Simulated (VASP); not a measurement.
# ZnNi3 (Pm-3m) in VASP: a series of runs, part 2 of 2

VASP 6.6.1.

**3. Single point, PBEsol, collinear spin, ferromagnetic start**

Input file INCAR:

```
PREC     = Accurate       # precision mode
ENCUT    = 520            # plane-wave cutoff, eV
EDIFF    = 1E-6           # SCF threshold, eV
ISMEAR   = -1             # smearing method
SIGMA    = 0.1            # smearing width, eV
LREAL    = F              # projectors in reciprocal space
LASPH    = T              # aspherical terms in the spheres
NELM     = 150            # most SCF steps
ALGO     = Normal         # electronic algorithm
ISIF     = 2              # what is computed and relaxed
LWAVE    = F              # write WAVECAR
LCHARG   = F              # write CHGCAR
ISPIN    = 2              # spin polarisation
MAGMOM   = -0.01 0.43 0.43 0.43 # initial moments
LORBIT   = 11             # projections on sites
NUPDOWN  = 1.1            # fixed moment
LMAXMIX  = 4              # l up to which the mixer works
GGA      = PS             # functional
NBANDS   = 33             # bands
```

Input file KPOINTS:

```
Automatic mesh
0
Gamma
  6 6 6
```

Input file POSCAR:

```
ZnNi3
1.0
    3.5314670000      0.0000000000      0.0000000000
    0.0000000000      3.5314670000      0.0000000000
    0.0000000000      0.0000000000      3.5314670000
Zn Ni
1 3
Direct
    0.0000000000      0.0000000000      0.0000000000
    0.0000000000      0.5000000000      0.5000000000
    0.5000000000      0.0000000000      0.5000000000
    0.5000000000      0.5000000000      0.0000000000
```

Potentials or basis: VASP PAW PBE potentials, release 64 (Zn, Ni).

On the command line:

```bash
$ cat potpaw_PBE.64/Zn/POTCAR potpaw_PBE.64/Ni/POTCAR > POTCAR
$ mpirun -np 1 vasp_std > vasp.out
```

OUTCAR:

```text
PREC = Accurate
   ENCUT = 520
   EDIFF = 1E-6
   ISMEAR = -1
   LREAL = F
   LASPH = T
   NELM = 150
   ISIF = 2
   ISPIN = 2
   LORBIT = 11
   NUPDOWN = 1.1
   GGA = PS

 ion  position               nearest neighbor table
   1  0.000  0.000  0.000-   2 2.50   3 2.50   4 2.50   2 2.50   3 2.50   2 2.50   4 2.50   2 2.50
                             3 2.50   4 2.50   3 2.50   4 2.50
   2  0.000  0.500  0.500-   1 2.50   3 2.50   4 2.50   1 2.50   4 2.50   1 2.50   3 2.50   1 2.50
                             3 2.50   4 2.50   4 2.50   3 2.50
   3  0.500  0.000  0.500-   1 2.50   2 2.50   4 2.50   1 2.50   4 2.50   2 2.50   4 2.50   4 2.50
                             1 2.50   2 2.50   1 2.50   2 2.50
   4  0.500  0.500  0.000-   1 2.50   2 2.50   3 2.50   2 2.50   3 2.50   1 2.50   3 2.50   3 2.50
                             1 2.50   2 2.50   2 2.50   1 2.50

  LATTYP: Found a simple cubic cell.
 ALAT       =     3.5314670000

  Lattice vectors:

 A1 = (   3.5314670000,   0.0000000000,   0.0000000000)
 A2 = (   0.0000000000,   3.5314670000,   0.0000000000)
 A3 = (   0.0000000000,   0.0000000000,   3.5314670000)

Analysis of symmetry for initial positions (statically):
=====================================================================
 Subroutine PRICEL returns:
 Original cell was already a primitive cell.

 Routine SETGRP: Setting up the symmetry group for a
 simple cubic supercell.

 Subroutine GETGRP returns: Found 48 space group operations
 (whereof 48 operations were pure point group operations)
 out of a pool of 48 trial point group operations.

The static configuration has the point symmetry O_h .

Analysis of symmetry for dynamics (positions and initial velocities):
=====================================================================
 Subroutine PRICEL returns:
 Original cell was already a primitive cell.

 Routine SETGRP: Setting up the symmetry group for a
 simple cubic supercell.

 Subroutine GETGRP returns: Found 48 space group operations
 (whereof 48 operations were pure point group operations)
[... 163 lines left out ...]
 E-fermi :   7.7372     XC(G=0): -13.3888

 val. band max:        7.7401970511   @ k =   0.3333   0.1667   0.1667
 cond. band min:       7.7450931164   @ k =   0.5000   0.3333   0.0000
 fundamental gap:      0.0048960654
 Fermi energy:         7.7640422426

 spin component 1

 k-point     1 :       0.0000    0.0000    0.0000
  band No.  band energies     occupation
      1      -1.9980      1.00000
      2       0.4414      1.00000
      3       0.4414      1.00000
      4       0.7567      1.00000
      5       0.7567      1.00000
      6       0.7567      1.00000
[... 709 lines left out ...]
     32      29.7897      0.00000
     33      30.3009      0.00000
 Fermi energy:         7.7371997596

 spin component 2

 k-point     1 :       0.0000    0.0000    0.0000
  band No.  band energies     occupation
      1      -1.9981      1.00000
      2       0.4553      1.00000
      3       0.4553      1.00000
      4       0.7695      1.00000
      5       0.7695      1.00000
      6       0.7695      1.00000
[... 709 lines left out ...]
     32      29.7569      0.00000
     33      30.3166      0.00000

------------------------ aborting loop because EDIFF is reached ----------------------------------------

  FORCE on cell =-STRESS in cart. coord.  units (eV):
  Direction    XX          YY          ZZ          XY          YZ          ZX
  --------------------------------------------------------------------------------------
  -------------------------------------------------------------------------------------
  Total       -0.3432395     -0.3432395     -0.3432395      0.0000000      0.0000000     -0.0000000
  in kB      -12.4865468    -12.4865468    -12.4865468      0.0000000      0.0000000     -0.0000000
  external PRESSURE =     -12.4865468 kB  Pullay stress =       0.0000000 kB

 VOLUME and BASIS-vectors are now :
 -----------------------------------------------------------------------------
  energy-cutoff  :      520.00
  volume of cell :       44.04
      direct lattice vectors                 reciprocal lattice vectors
     3.531467000  0.000000000  0.000000000     0.283168440  0.000000000  0.000000000
     0.000000000  3.531467000  0.000000000     0.000000000  0.283168440  0.000000000
     0.000000000  0.000000000  3.531467000     0.000000000  0.000000000  0.283168440

 POSITION                                       TOTAL-FORCE (eV/Angst)
 -----------------------------------------------------------------------------------
      0.00000      0.00000      0.00000         0.000000      0.000000      0.000000
      0.00000      1.76573      1.76573         0.000000      0.000000      0.000000
      1.76573      0.00000      1.76573         0.000000      0.000000      0.000000
      1.76573      1.76573      0.00000         0.000000      0.000000      0.000000
 -----------------------------------------------------------------------------------
    total drift:                                0.000000      0.000000      0.000000

  FREE ENERGIE OF THE ION-ELECTRON SYSTEM (eV)
  ---------------------------------------------------
  free  energy   TOTEN  =       -20.5546138862 eV

  energy  without entropy=      -20.4065171831  energy(sigma->0) =      -20.48056553

 total charge

# of ion       s       p       d       tot
------------------------------------------
    1        0.629   0.614   9.764  11.007
    2        0.489   0.493   8.372   9.353
    3        0.489   0.493   8.372   9.353
    4        0.489   0.493   8.372   9.353
--------------------------------------------------
tot          2.096   2.092  34.880  39.067

 magnetization (x)

# of ion       s       p       d       tot
------------------------------------------
    1        0.000  -0.015   0.001  -0.014
    2       -0.002  -0.005   0.382   0.376
    3       -0.002  -0.005   0.382   0.376
    4       -0.002  -0.005   0.382   0.376
--------------------------------------------------
tot         -0.005  -0.030   1.148   1.113
```

Wall time 26 s (1 thread of Intel Xeon 6975P-C (Granite Rapids), shared host); peak memory 0.19 GiB.

Results:

| Item | Value |
| --- | --- |
| Free energy | -20.5546 eV |
| Pressure | -1.2 GPa |
| Net moment | 1.10 μB per cell |
| Site moments | Zn -0.01; Ni +0.38 μB |
| Valence electrons inside the program's atomic spheres | Zn 11.01; Ni 9.35 |

Caveat: the PAW data sets were made with another functional, which shifts forces and pressure a little; the total moment is fixed, so each spin has its own Fermi level and the state may be an excited one.

**4. Single point, PBEsol, collinear spin, ferromagnetic start**

Input file INCAR:

```
  PREC = Accurate
  ENCUT = 520
  EDIFF = 1E-7
  ISMEAR = -1
  SIGMA = 0.1
  LREAL = False
  LASPH = True
  NELM = 150
  ALGO = Normal
  ISIF = 2
  LWAVE = False
  LCHARG = False
  ISPIN = 2
  MAGMOM = 0.03 0.79 0.79 0.79
  LORBIT = 11
  NUPDOWN = 2.2
  LMAXMIX = 4
  GGA = PS
  NBANDS = 33
```

Input file KPOINTS:

```
regular mesh
0
Gamma
  6 6 6
```

POSCAR is that of step 3.

Potentials or basis: VASP PAW PBE potentials, release 64 (Zn, Ni).

On the command line:

```bash
$ cat potpaw_PBE.64/Zn/POTCAR potpaw_PBE.64/Ni/POTCAR > POTCAR
$ mpirun -np 1 vasp_std > vasp.out
```

OUTCAR:

```text
PREC = Accurate
   ENCUT = 520
   EDIFF = 1E-7
   ISMEAR = -1
   LREAL = False
   LASPH = True
   NELM = 150
   ISIF = 2
   ISPIN = 2
   LORBIT = 11
   NUPDOWN = 2.2
   GGA = PS

 ion  position               nearest neighbor table
   1  0.000  0.000  0.000-   2 2.50   3 2.50   4 2.50   2 2.50   3 2.50   2 2.50   4 2.50   2 2.50
                             3 2.50   4 2.50   3 2.50   4 2.50
   2  0.000  0.500  0.500-   1 2.50   3 2.50   4 2.50   1 2.50   4 2.50   1 2.50   3 2.50   1 2.50
                             3 2.50   4 2.50   4 2.50   3 2.50
   3  0.500  0.000  0.500-   1 2.50   2 2.50   4 2.50   1 2.50   4 2.50   2 2.50   4 2.50   4 2.50
                             1 2.50   2 2.50   1 2.50   2 2.50
   4  0.500  0.500  0.000-   1 2.50   2 2.50   3 2.50   2 2.50   3 2.50   1 2.50   3 2.50   3 2.50
                             1 2.50   2 2.50   2 2.50   1 2.50

  LATTYP: Found a simple cubic cell.
 ALAT       =     3.5314670000

  Lattice vectors:

 A1 = (   3.5314670000,   0.0000000000,   0.0000000000)
 A2 = (   0.0000000000,   3.5314670000,   0.0000000000)
 A3 = (   0.0000000000,   0.0000000000,   3.5314670000)

Analysis of symmetry for initial positions (statically):
=====================================================================
 Subroutine PRICEL returns:
 Original cell was already a primitive cell.

 Routine SETGRP: Setting up the symmetry group for a
 simple cubic supercell.

 Subroutine GETGRP returns: Found 48 space group operations
 (whereof 48 operations were pure point group operations)
 out of a pool of 48 trial point group operations.

The static configuration has the point symmetry O_h .

Analysis of symmetry for dynamics (positions and initial velocities):
=====================================================================
 Subroutine PRICEL returns:
 Original cell was already a primitive cell.

 Routine SETGRP: Setting up the symmetry group for a
 simple cubic supercell.
[... 162 lines left out ...]
  free energy    TOTEN  =       -20.31974259 eV

  energy without entropy =      -20.16885015  energy(sigma->0) =      -20.24429637

 E-fermi :   7.6371     XC(G=0): -13.3954

 val. band max:        8.5330364199   @ k =   0.3333   0.3333   0.3333
 cond. band min:       7.6507646672   @ k =   0.3333   0.0000   0.0000
 fundamental gap:     -0.8822717527
 Fermi energy:         8.5713304752

 spin component 1

 k-point     1 :       0.0000    0.0000    0.0000
  band No.  band energies     occupation
      1      -2.0379      1.00000
      2       0.4828      1.00000
      3       0.4828      1.00000
      4       0.8048      1.00000
      5       0.8048      1.00000
      6       0.8048      1.00000
[... 709 lines left out ...]
     32      29.7374      0.00000
     33      30.2622      0.00000
 Fermi energy:         7.6370735011

 spin component 2

 k-point     1 :       0.0000    0.0000    0.0000
  band No.  band energies     occupation
      1      -1.9429      1.00000
      2       0.5444      1.00000
      3       0.5444      1.00000
      4       0.8623      1.00000
      5       0.8623      1.00000
      6       0.8623      1.00000
[... 709 lines left out ...]
     32      29.7888      0.00000
     33      30.3661      0.00000

------------------------ aborting loop because EDIFF is reached ----------------------------------------

  FORCE on cell =-STRESS in cart. coord.  units (eV):
  Direction    XX          YY          ZZ          XY          YZ          ZX
  --------------------------------------------------------------------------------------
  -------------------------------------------------------------------------------------
  Total        0.2149025      0.2149025      0.2149025      0.0000000      0.0000000     -0.0000000
  in kB        7.8178379      7.8178379      7.8178379      0.0000000      0.0000000     -0.0000000
  external PRESSURE =       7.8178379 kB  Pullay stress =       0.0000000 kB

 VOLUME and BASIS-vectors are now :
 -----------------------------------------------------------------------------
  energy-cutoff  :      520.00
  volume of cell :       44.04
      direct lattice vectors                 reciprocal lattice vectors
     3.531467000  0.000000000  0.000000000     0.283168440  0.000000000  0.000000000
     0.000000000  3.531467000  0.000000000     0.000000000  0.283168440  0.000000000
     0.000000000  0.000000000  3.531467000     0.000000000  0.000000000  0.283168440

 POSITION                                       TOTAL-FORCE (eV/Angst)
 -----------------------------------------------------------------------------------
      0.00000      0.00000      0.00000         0.000000      0.000000      0.000000
      0.00000      1.76573      1.76573         0.000000      0.000000      0.000000
      1.76573      0.00000      1.76573         0.000000      0.000000      0.000000
      1.76573      1.76573      0.00000         0.000000      0.000000      0.000000
 -----------------------------------------------------------------------------------
    total drift:                                0.000000      0.000000      0.000000

  FREE ENERGIE OF THE ION-ELECTRON SYSTEM (eV)
  ---------------------------------------------------
  free  energy   TOTEN  =       -20.3197425892 eV

  energy  without entropy=      -20.1688501533  energy(sigma->0) =      -20.24429637

 total charge

# of ion       s       p       d       tot
------------------------------------------
    1        0.637   0.621   9.762  11.020
    2        0.494   0.506   8.343   9.343
    3        0.494   0.506   8.343   9.343
    4        0.494   0.506   8.343   9.343
--------------------------------------------------
tot          2.119   2.138  34.790  39.048

 magnetization (x)

# of ion       s       p       d       tot
------------------------------------------
    1        0.015  -0.003   0.017   0.029
    2        0.008   0.020   0.681   0.710
    3        0.008   0.020   0.681   0.710
    4        0.008   0.020   0.681   0.710
--------------------------------------------------
tot          0.040   0.058   2.060   2.158
```

OSZICAR:

```text
N       E                     dE             d eps       ncg     rms          rms(c)
DAV:   1     0.271001554352E+03    0.27100E+03   -0.18738E+04  2728   0.192E+03
DAV:   2    -0.237969987124E+01   -0.27338E+03   -0.25669E+03  2640   0.349E+02
DAV:   3    -0.236795663755E+02   -0.21300E+02   -0.20714E+02  2886   0.117E+02
DAV:   4    -0.240224832863E+02   -0.34292E+00   -0.34251E+00  2968   0.158E+01
DAV:   5    -0.240309205443E+02   -0.84373E-02   -0.84368E-02  3719   0.192E+00    0.196E+01
DAV:   6    -0.228147556735E+02    0.12162E+01   -0.25074E+01  3027   0.807E+01    0.150E+01
DAV:   7    -0.203932871277E+02    0.24215E+01   -0.85127E+00  3015   0.784E+01    0.564E+00
DAV:   8    -0.203444322751E+02    0.48855E-01   -0.55310E-01  3026   0.984E+00    0.214E+00
DAV:   9    -0.203222957223E+02    0.22137E-01   -0.43904E-02  3153   0.188E+00    0.815E-01
DAV:  10    -0.203201752910E+02    0.21204E-02   -0.22776E-03  3362   0.526E-01    0.274E-01
DAV:  11    -0.203197415033E+02    0.43379E-03   -0.46465E-04  3736   0.233E-01    0.717E-02
DAV:  12    -0.203197421674E+02   -0.66414E-06   -0.11083E-04  2921   0.110E-01    0.263E-02
DAV:  13    -0.203197434810E+02   -0.13136E-05   -0.51083E-06  3691   0.325E-02    0.141E-02
DAV:  14    -0.203197436023E+02   -0.12131E-06   -0.10934E-06  3054   0.930E-03    0.785E-03
DAV:  15    -0.203197427864E+02    0.81589E-06   -0.41981E-07  2773   0.955E-03    0.234E-03
DAV:  16    -0.203197426015E+02    0.18489E-06   -0.20228E-08  1478   0.223E-03    0.481E-04
DAV:  17    -0.203197425892E+02    0.12340E-07   -0.95927E-09  1389   0.108E-03
   1 F= -.20319743E+02 E0= -.20244296E+02  d E =-.150892E+00  mag=     2.2000
```

stdout:

```text
POSCAR found type information on POSCAR ZnNi
 POSCAR found :  2 types and       4 ions
 scaLAPACK will be used
 -----------------------------------------------------------------------------
|                                                                             |
|                                                                             |
|     You enforced a specific xc type in the INCAR file but a different       |
|     I HOPE YOU KNOW WHAT YOU ARE DOING!                                     |
|                                                                             |
 -----------------------------------------------------------------------------

 LDA part: xc-table for (Slater+PW92), standard interpolation
 POSCAR, INCAR and KPOINTS ok, starting setup
 FFT: planning ... GRIDC
 FFT: planning ... GRID_SOFT
 FFT: planning ... GRID
 WAVECAR not read
 entering main loop
```

Wall time 31 s (1 thread of Intel Xeon 6975P-C (Granite Rapids), shared host); peak memory 0.19 GiB.

Results:

```
Free energy                                           : -20.3197 eV
Pressure                                              : 0.8 GPa
Net moment                                            : 2.20 μB per cell
Site moments                                          : Zn +0.03; Ni +0.71 μB
Valence electrons inside the program's atomic spheres : Zn 11.02; Ni 9.34
```

Caveat: the PAW data sets were made with another functional, which shifts forces and pressure a little; the total moment is fixed, so each spin has its own Fermi level and the state may be an excited one.

**5. Overview**

| spin | fixed moment (μB) | pressure (GPa) | moment (μB) |
| --- | --- | --- | --- |
| collinear, zero start | 0.0 | -1.7 | 0.00 |
| collinear, ferromagnetic start | 1.1 | -1.2 | 1.10 |
| collinear, ferromagnetic start | 2.2 | 0.8 | 2.20 |

Alike in all rows: task single point; level PBEsol; potentials or basis VASP PAW PBE potentials, release 64 (Zn, Ni); cell as given; k mesh 6 × 6 × 6; cutoff (eV) 520; smearing fermi-dirac 0.1 eV.

Caveats: the PAW data sets were made with another functional, which shifts forces and pressure a little; the total moment is fixed, so each spin has its own Fermi level and the state may be an excited one (at least some runs); the total moment is fixed, so each spin has its own Fermi level (at least some runs).

Absolute energies hang on the potentials; compare differences alone.
